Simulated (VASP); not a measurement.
# In2O3 (Ia-3) in VASP: relaxation of the atoms with PBE

Aim: the relaxation of the atoms of In2O3 with PBE.

Everything below comes from runs of VASP 6.6.1. Logs are shortened: lines on timing, memory, paths and dates and some standing lists are left out, and cuts for length are marked.

### Step 1. The cell of the first run

It takes space group Ia-3 (No. 206, cubic). Conventional cell: a = 10.289 Å, b = 10.289 Å, c = 10.289 Å, α = 90.00°, β = 90.00°, γ = 90.00°. In (site symmetry 2) has 6 O at 2.16 to 2.25 Å within 2.9 Å. In (site symmetry -3) has 6 O at 2.21 Å within 2.9 Å. Within 3.1 Å of O (site symmetry 1) lie 4 In at 2.16 to 2.25 Å and 5 O at 2.84 to 3.00 Å.

### Step 2. Relaxation of the atoms, PBE

INCAR reads:

```
SYSTEM = In2O3
ALGO = Normal
EDIFF = 1E-7
EDIFFG = -0.01
ENCUT = 520
GGA = PE
GGA_COMPAT = .FALSE.
IBRION = 2
ISIF = 2
ISMEAR = -1
LASPH = .TRUE.
LCHARG = .FALSE.
LREAL = Auto
LWAVE = .FALSE.
NCORE = 4
NELM = 120
NELMIN = 4
NSW = 80
PREC = Accurate
SIGMA = 0.01
```

KPOINTS reads:

```
Automatic mesh
0
Gamma
  1 1 1
  0.25 0.25 0.25
```

POSCAR reads:

```
In2O3
1.0
   -5.1442825144      5.1442825144      5.1442825144
    5.1442825144     -5.1442825144      5.1442825144
    5.1442825144      5.1442825144     -5.1442825144
In O
16 24
Direct
    0.2839120534      0.5339120534      0.7500000000
    0.7160879466      0.4660879466      0.2500000000
    0.0000000000      0.5000000000      0.0000000000
    0.0000000000      0.0000000000      0.5000000000
    0.7500000000      0.2839120534      0.5339120534
    0.2500000000      0.7160879466      0.4660879466
    0.7839120534      0.0339120534      0.7500000000
    0.2160879466      0.9660879466      0.2500000000
    0.5339120534      0.7500000000      0.2839120534
    0.7500000000      0.7839120534      0.0339120534
    0.5000000000      0.0000000000      0.0000000000
    0.5000000000      0.5000000000      0.5000000000
    0.2500000000      0.2160879466      0.9660879466
    0.4660879466      0.2500000000      0.7160879466
    0.9660879466      0.2500000000      0.2160879466
    0.0339120534      0.7500000000      0.7839120534
    0.5369998966      0.7721351770      0.5442245939
    0.7721351770      0.5442245939      0.5369998966
    0.5072246974      0.2351352805      0.9630001034
    0.7720894169      0.7278648230      0.2648647195
    0.2278648230      0.4557754061      0.4630001034
    0.2720894169      0.0072246974      0.0442245939
    0.4557754061      0.4630001034      0.2278648230
    0.9557754061      0.7279105831      0.9927753026
    0.7351352805      0.2279105831      0.2721351770
    0.9630001034      0.5072246974      0.2351352805
    0.2351352805      0.9630001034      0.5072246974
    0.0442245939      0.2720894169      0.0072246974
    0.0369998966      0.4927753026      0.7648647195
    0.7279105831      0.9927753026      0.9557754061
    0.2721351770      0.7351352805      0.2279105831
    0.9927753026      0.9557754061      0.7279105831
    0.7278648230      0.2648647195      0.7720894169
    0.2648647195      0.7720894169      0.7278648230
    0.2279105831      0.2721351770      0.7351352805
    0.4927753026      0.7648647195      0.0369998966
    0.0072246974      0.0442245939      0.2720894169
    0.7648647195      0.0369998966      0.4927753026
    0.5442245939      0.5369998966      0.7721351770
    0.4630001034      0.2278648230      0.4557754061
```

Potentials or basis: VASP PAW PBE potentials, release 64 (In_d, O).

On the command line:

```console
$ cat potpaw_PBE.64/In_d/POTCAR potpaw_PBE.64/O/POTCAR > POTCAR
$ mpirun -np 4 vasp_std > vasp.out
```

OUTCAR:

```text
SYSTEM = In2O3
   EDIFF = 1E-7
   EDIFFG = -0.01
   ENCUT = 520
   GGA = PE
   IBRION = 2
   ISIF = 2
   ISMEAR = -1
   LASPH = .TRUE.
   LREAL = Auto
   NELM = 120
   NELMIN = 4
   NSW = 80
   PREC = Accurate

 ion  position               nearest neighbor table
   1  0.284  0.534  0.750-  29 2.16  35 2.16  36 2.24  21 2.24  39 2.25  34 2.25  12 3.40  11 3.40
                             6 3.42  10 3.42  14 3.42  16 3.42   4 3.89   3 3.89   5 3.91  15 3.91
   2  0.716  0.466  0.250-  26 2.16  20 2.16  19 2.24  18 2.24  23 2.25  25 2.25  12 3.40  11 3.40
                             5 3.42  13 3.42   9 3.42  15 3.42   4 3.89   3 3.89   6 3.91  16 3.91
   3  0.000  0.500  0.000-  24 2.21  28 2.21  31 2.21  33 2.21  26 2.21  29 2.21  15 3.40  16 3.40
                             5 3.40   6 3.40   7 3.40   8 3.40  13 3.89   9 3.89  10 3.89  14 3.89
   4  0.000  0.000  0.500-  32 2.21  37 2.21  35 2.21  20 2.21  27 2.21  38 2.21   7 3.40   8 3.40
                            13 3.40  14 3.40   9 3.40  10 3.40   1 3.89   5 3.89   6 3.89   2 3.89
   5  0.750  0.284  0.534-  38 2.16  25 2.16  29 2.24  40 2.24  18 2.25  33 2.25   3 3.40  12 3.40
                            14 3.42  16 3.42   7 3.42   2 3.42   4 3.89  11 3.89   1 3.91   9 3.91
   6  0.250  0.716  0.466-  27 2.16  34 2.16  26 2.24  17 2.24  21 2.25  31 2.25   3 3.40  12 3.40
                             1 3.42  15 3.42   8 3.42   9 3.42  11 3.89   4 3.89   7 3.91  14 3.91
   7  0.784  0.034  0.750-  17 2.16  30 2.16  33 2.24  32 2.24  28 2.25  38 2.25   4 3.40   3 3.40
                             5 3.42  13 3.42   9 3.42  15 3.42  12 3.89  11 3.89   6 3.91  16 3.91
   8  0.216  0.966  0.250-  40 2.16  22 2.16  31 2.24  37 2.24  24 2.25  27 2.25   4 3.40   3 3.40
                             6 3.42  10 3.42  14 3.42  16 3.42  12 3.89  11 3.89   5 3.91   9 3.91
   9  0.534  0.750  0.284-  36 2.16  31 2.16  38 2.24  23 2.24  17 2.25  20 2.25  12 3.40   4 3.40
[... 37 lines left out ...]
  39  0.544  0.537  0.772-  10 2.16  12 2.21  14 2.24   1 2.25
  40  0.463  0.228  0.456-   8 2.16  12 2.21   5 2.24  14 2.25

  LATTYP: Found a body centered cubic cell.
 ALAT       =    10.2885650288

  Lattice vectors:

 A1 = (  -5.1442825144,   5.1442825144,   5.1442825144)
 A2 = (   5.1442825144,  -5.1442825144,   5.1442825144)
 A3 = (   5.1442825144,   5.1442825144,  -5.1442825144)

Analysis of symmetry for initial positions (statically):
=====================================================================
 Subroutine PRICEL returns:
 Original cell was already a primitive cell.

 Routine SETGRP: Setting up the symmetry group for a
 body centered cubic supercell.

 Subroutine GETGRP returns: Found 24 space group operations
 (whereof  6 operations were pure point group operations)
 out of a pool of 48 trial point group operations.

The static configuration has the point symmetry S_6 .
 The point group associated with its full space group is T_h .

Analysis of symmetry for dynamics (positions and initial velocities):
=====================================================================
 Subroutine PRICEL returns:
 Original cell was already a primitive cell.

 Routine SETGRP: Setting up the symmetry group for a
 body centered cubic supercell.

 Subroutine GETGRP returns: Found 24 space group operations
 (whereof  6 operations were pure point group operations)
 out of a pool of 48 trial point group operations.

The dynamic configuration has the point symmetry S_6 .
 The point group associated with its full space group is T_h .

 Subroutine INISYM returns: Found 24 space group operations
 (whereof  6 operations are pure point group operations),
 and found     1 'primitive' translations

----------------------------------------------------------------------------------------

                                     Primitive cell

  volume of cell :     544.5458

  direct lattice vectors                    reciprocal lattice vectors
    -5.144282514  5.144282514  5.144282514     0.000000000  0.097195284  0.097195284
     5.144282514 -5.144282514  5.144282514     0.097195284  0.000000000  0.097195284
     5.144282514  5.144282514 -5.144282514     0.097195284  0.097195284  0.000000000

  length of vectors
     8.910158683  8.910158683  8.910158683     0.137454889  0.137454889  0.137454889

  position of ions in fractional coordinates (direct lattice)
     0.283912053  0.533912053  0.750000000
     0.716087947  0.466087947  0.250000000
     0.000000000  0.500000000  0.000000000
     0.000000000  0.000000000  0.500000000
     0.750000000  0.283912053  0.533912053
     0.250000000  0.716087947  0.466087947
[... 32 lines left out ...]
     0.544224594  0.536999897  0.772135177
     0.463000103  0.227864823  0.455775406

  ion indices of the primitive-cell ions
   primitive index   ion index
                 1           1
                 2           2
                 3           3
                 4           4
                 5           5
                 6           6
[... 32 lines left out ...]
                39          39
                40          40

----------------------------------------------------------------------------------------

 KPOINTS: Automatic mesh

Automatic generation of k-mesh.
 Grid dimensions read from file:
 generate k-points for:    1    1    1

 Generating k-lattice:

  Cartesian coordinates                     Fractional coordinates (reciprocal lattice)
     0.000000000  0.097195284  0.097195284     1.000000000  0.000000000  0.000000000
     0.097195284  0.000000000  0.097195284     0.000000000  1.000000000  0.000000000
     0.097195284  0.097195284  0.000000000     0.000000000  0.000000000  1.000000000

  Length of vectors
     0.137454889  0.137454889  0.137454889

  Shift w.r.t. Gamma in fractional coordinates (k-lattice)
     0.250000000  0.250000000  0.250000000

 Subroutine IBZKPT returns following result:
 ===========================================

 Found      1 irreducible k-points:

 Following reciprocal coordinates:
            Coordinates               Weight
  0.250000  0.250000  0.250000      2.000000
   k-points           NKPTS =      1   k-points in BZ     NKDIM =      1   number of bands    NBANDS=    211
   number of dos      NEDOS =    301   number of ions     NIONS =     40
   total plane-waves  NPLWV = 343000
   dimension x,y,z NGX =    70 NGY =   70 NGZ =   70
   dimension x,y,z NGXF=   140 NGYF=  140 NGZF=  140
   ions per type =              16  24
   NGX,Y,Z   is equivalent  to a cutoff of  13.06, 13.06, 13.06 a.u.
   NGXF,Y,Z  is equivalent  to a cutoff of  26.12, 26.12, 26.12 a.u.
 SYSTEM =  In2O3
   PREC   = accura    normal or accurate (medium, high low for compatibility)
   ISTART =      0    job   : 0-new  1-cont  2-samecut
   ICHARG =      2    charge: 1-file 2-atom 10-const
   ISPIN  =      1    spin polarized calculation?
   LNONCOLLINEAR =      F non collinear calculations
   LSORBIT =      F    spin-orbit coupling
   LASPH  =      T    aspherical Exc in radial PAW
   ENCUT  =  520.0 eV  38.22 Ry    6.18 a.u.  16.57 16.57 16.57*2*pi/ulx,y,z
   NELM   =    120;   NELMIN=  4; NELMDL= -5     # of ELM steps
   EDIFF  = 0.1E-06   stopping-criterion for ELM
   LREAL  =      T    real-space projection
   EDIFFG = -.1E-01   stopping-criterion for IOM
   NSW    =     80    number of steps for IOM
   IBRION =      2    ionic relax: 0-MD 1-quasi-New 2-CG
   NFREE  =      1    steps in history (QN), initial steepest desc. (CG)
   ISIF   =      2    stress and relaxation
   ISYM   =      2    0-nonsym 1-usesym 2-fastsym
   POTIM  = 0.5000    time-step for ionic-motion
   TEBEG  =    0.0;   TEEND  =   0.0 temperature during run
   PSTRESS=    0.0 pullay stress
   NELECT =     352.0000    total number of electrons
   NUPDOWN=      -1.0000    fix difference up-down
   EMIN   =  10.00;   EMAX   =-10.00  energy-range for DOS
   EFERMI =   0.00;   METHOD = LEGACY
   ISMEAR =    -1;   SIGMA  =   0.01  broadening in eV -4-tet -1-fermi 0-gaus
   EFERMI_NEDOS =   21; number of points for ismear=-14 and -15
   IALGO  =     38    algorithm
   IMIX   =      4    mixing-type and parameters
     AMIX     =   0.40;   BMIX     =  1.00
     AMIX_MAG =   1.60;   BMIX_MAG =  1.00
  volume/ion in A,a.u.               =      13.61        91.87
  Fermi-wavevector in a.u.,A,eV,Ry     =   1.415503  2.674914 27.261311  2.003650
  Thomas-Fermi vector in A             =   2.536935
   LORBIT       =      0    0 simple, 1 ext, 2 COOP (PROOUT), +10 PAW based schemes
   GGA     = PE    functional components
   LHFCALC =     F    Hartree Fock is set to
   AEXX    =    0.0000 exact exchange contribution
   IVDW    =     0    specifies the selected vdW correction
   LEPSILON=     F    determine dielectric tensor
   LRPA    =     F    only Hartree local field effects (RPA)
 conjugate gradient relaxation of ions
 non-spin polarized calculation
  energy-cutoff  :      520.00
  volume of cell :      544.55
 maximum number of plane-waves:     14672
 NGX is ok and might be reduce to    70
   NGX = 33   NGY = 33   NGZ = 33

--------------------------------------- Ionic step        1  -------------------------------------------

 number of electron     351.9999875 magnetization

 Free energy of the ion-electron system (eV)
  ---------------------------------------------------
  ext. energy  EPLUGINS =         0.00000000
  ---------------------------------------------------
  free energy    TOTEN  =      -223.50656659 eV

  energy without entropy =     -223.50656659  energy(sigma->0) =     -223.50656659

------------------------ aborting loop because EDIFF is reached ----------------------------------------

  FORCE on cell =-STRESS in cart. coord.  units (eV):
  Direction    XX          YY          ZZ          XY          YZ          ZX
  --------------------------------------------------------------------------------------
  -------------------------------------------------------------------------------------
  Total        1.4026931      1.4026931      1.4026931      0.0000000     -0.0000000     -0.0000000
  in kB        4.1270412      4.1270412      4.1270412      0.0000000     -0.0000000     -0.0000000
  external PRESSURE =       4.1270412 kB  Pullay stress =       0.0000000 kB
[... 283 lines left out ...]
--------------------------------------- Ionic step        5  -------------------------------------------

 number of electron     351.9999874 magnetization

 Free energy of the ion-electron system (eV)
  ---------------------------------------------------
  ext. energy  EPLUGINS =         0.00000000
  ---------------------------------------------------
  free energy    TOTEN  =      -223.50777642 eV

  energy without entropy =     -223.50777642  energy(sigma->0) =     -223.50777642

 E-fermi :   5.1732     XC(G=0): -10.7639

 val. band max:        4.8424912889   @ k =   0.2500   0.2500   0.2500
 cond. band min:       8.5281985333   @ k =   0.2500   0.2500   0.2500
 fundamental gap:      3.6857072444
 Fermi energy:         5.1731661964

 k-point     1 :       0.2500    0.2500    0.2500
  band No.  band energies     occupation
      1     -12.2397      2.00000
      2     -12.2397      2.00000
      3     -12.2397      2.00000
      4     -12.2397      2.00000
      5     -11.8625      2.00000
      6     -11.8625      2.00000
[... 180 lines left out ...]
    187      10.7166      0.00000
    188      10.7166      0.00000
 [bands above 188 left out]

------------------------ aborting loop because EDIFF is reached ----------------------------------------

  FORCE on cell =-STRESS in cart. coord.  units (eV):
  Direction    XX          YY          ZZ          XY          YZ          ZX
  --------------------------------------------------------------------------------------
  -------------------------------------------------------------------------------------
  Total        1.5072163      1.5072163      1.5072163     -0.0000000     -0.0000000     -0.0000000
  in kB        4.4345722      4.4345722      4.4345722     -0.0000000     -0.0000000     -0.0000000
  external PRESSURE =       4.4345722 kB  Pullay stress =       0.0000000 kB
[... 55 lines left out ...]
  FREE ENERGIE OF THE ION-ELECTRON SYSTEM (eV)
  ---------------------------------------------------
  free  energy   TOTEN  =      -223.5077764183 eV

  energy  without entropy=     -223.5077764183  energy(sigma->0) =     -223.50777642

 reached required accuracy - stopping structural energy minimisation
```

Run time: 4.6 min. Hardware: 4 MPI ranks of Intel Xeon Platinum 8488C (Sapphire Rapids), shared host; peak memory 0.3 GiB.

Results:

```
Free energy                  : -223.5078 eV
Energy gained by relaxing    : 0.0 meV/atom
Ionic steps                  : 5
Pressure after relaxing      : 0.4 GPa
Largest force after relaxing : 0.005 eV/Å
Band gap on the k mesh       : 3.69 eV
```

Forces on the atoms (eV/Å):
```
In   0.000  0.000 -0.002
In   0.000  0.000  0.002
In   0.000  0.000  0.000
In   0.000  0.000  0.000
In  -0.002  0.000  0.000
In   0.002  0.000  0.000
In   0.000  0.000 -0.002
In   0.000  0.000  0.002
In   0.000 -0.002  0.000
In  -0.002  0.000  0.000
In   0.000  0.000  0.000
In   0.000  0.000  0.000
In   0.002  0.000  0.000
In   0.000  0.002  0.000
In   0.000  0.002  0.000
In   0.000 -0.002  0.000
O    0.004 -0.001 -0.003
O   -0.001 -0.003  0.004
O    0.001  0.003  0.004
O   -0.004 -0.001  0.003
O    0.001  0.003 -0.004
O    0.004 -0.001  0.003
O    0.003 -0.004  0.001
O   -0.003 -0.004  0.001
O   -0.003  0.004  0.001
O    0.004  0.001  0.003
O    0.003  0.004  0.001
O    0.003  0.004 -0.001
O   -0.004 -0.001 -0.003
O   -0.004  0.001 -0.003
O    0.001 -0.003  0.004
O    0.001 -0.003 -0.004
O   -0.001  0.003 -0.004
O    0.003 -0.004 -0.001
O    0.004  0.001 -0.003
O   -0.001 -0.003 -0.004
O   -0.001  0.003  0.004
O   -0.003 -0.004 -0.001
O   -0.003  0.004 -0.001
O   -0.004  0.001  0.003
```

Step by step:
```
step  energy change (eV)  largest force (eV/Å)  pressure (GPa)
   1              0.0000                0.0306            0.41
   2             -0.0008                0.0148            0.43
   3             -0.0010                0.0192            0.44
   4             -0.0010                0.0199            0.45
   5             -0.0012                0.0047            0.44
```

Final structure:
```yaml
crystal:
  lattice:
    - [-5.14428, 5.14428, 5.14428]
    - [5.14428, -5.14428, 5.14428]
    - [5.14428, 5.14428, -5.14428]
  atoms:
    - { symbol: In, position: [0.28372, 0.53372, 0.75000] }
    - { symbol: In, position: [0.71628, 0.46628, 0.25000] }
    - { symbol: In, position: [0.00000, 0.50000, 0.00000] }
    - { symbol: In, position: [0.00000, 0.00000, 0.50000] }
    - { symbol: In, position: [0.75000, 0.28372, 0.53372] }
    - { symbol: In, position: [0.25000, 0.71628, 0.46628] }
    - { symbol: In, position: [0.78372, 0.03372, 0.75000] }
    - { symbol: In, position: [0.21628, 0.96628, 0.25000] }
    - { symbol: In, position: [0.53372, 0.75000, 0.28372] }
    - { symbol: In, position: [0.75000, 0.78372, 0.03372] }
    - { symbol: In, position: [0.50000, 0.00000, 0.00000] }
    - { symbol: In, position: [0.50000, 0.50000, 0.50000] }
    - { symbol: In, position: [0.25000, 0.21628, 0.96628] }
    - { symbol: In, position: [0.46628, 0.25000, 0.71628] }
    - { symbol: In, position: [0.96628, 0.25000, 0.21628] }
    - { symbol: In, position: [0.03372, 0.75000, 0.78372] }
    - { symbol: O, position: [0.53668, 0.77194, 0.54385] }
    - { symbol: O, position: [0.77194, 0.54385, 0.53668] }
    - { symbol: O, position: [0.50717, 0.23526, 0.96332] }
    - { symbol: O, position: [0.77190, 0.72806, 0.26474] }
    - { symbol: O, position: [0.22806, 0.45615, 0.46332] }
    - { symbol: O, position: [0.27190, 0.00717, 0.04385] }
    - { symbol: O, position: [0.45615, 0.46332, 0.22806] }
    - { symbol: O, position: [0.95615, 0.72810, 0.99283] }
    - { symbol: O, position: [0.73526, 0.22810, 0.27194] }
    - { symbol: O, position: [0.96332, 0.50717, 0.23526] }
    - { symbol: O, position: [0.23526, 0.96332, 0.50717] }
    - { symbol: O, position: [0.04385, 0.27190, 0.00717] }
    - { symbol: O, position: [0.03668, 0.49283, 0.76474] }
    - { symbol: O, position: [0.72810, 0.99283, 0.95615] }
    - { symbol: O, position: [0.27194, 0.73526, 0.22810] }
    - { symbol: O, position: [0.99283, 0.95615, 0.72810] }
    - { symbol: O, position: [0.72806, 0.26474, 0.77190] }
    - { symbol: O, position: [0.26474, 0.77190, 0.72806] }
    - { symbol: O, position: [0.22810, 0.27194, 0.73526] }
    - { symbol: O, position: [0.49283, 0.76474, 0.03668] }
    - { symbol: O, position: [0.00717, 0.04385, 0.27190] }
    - { symbol: O, position: [0.76474, 0.03668, 0.49283] }
    - { symbol: O, position: [0.54385, 0.53668, 0.77194] }
    - { symbol: O, position: [0.46332, 0.22806, 0.45615] }
```

Caveat: the k points lie up to 0.86 Å⁻¹ apart; spin-orbit coupling is left out, which moves the levels of the heavy elements; a shifted mesh leaves out Γ, where band edges can lie. A k mesh can miss the band edges.
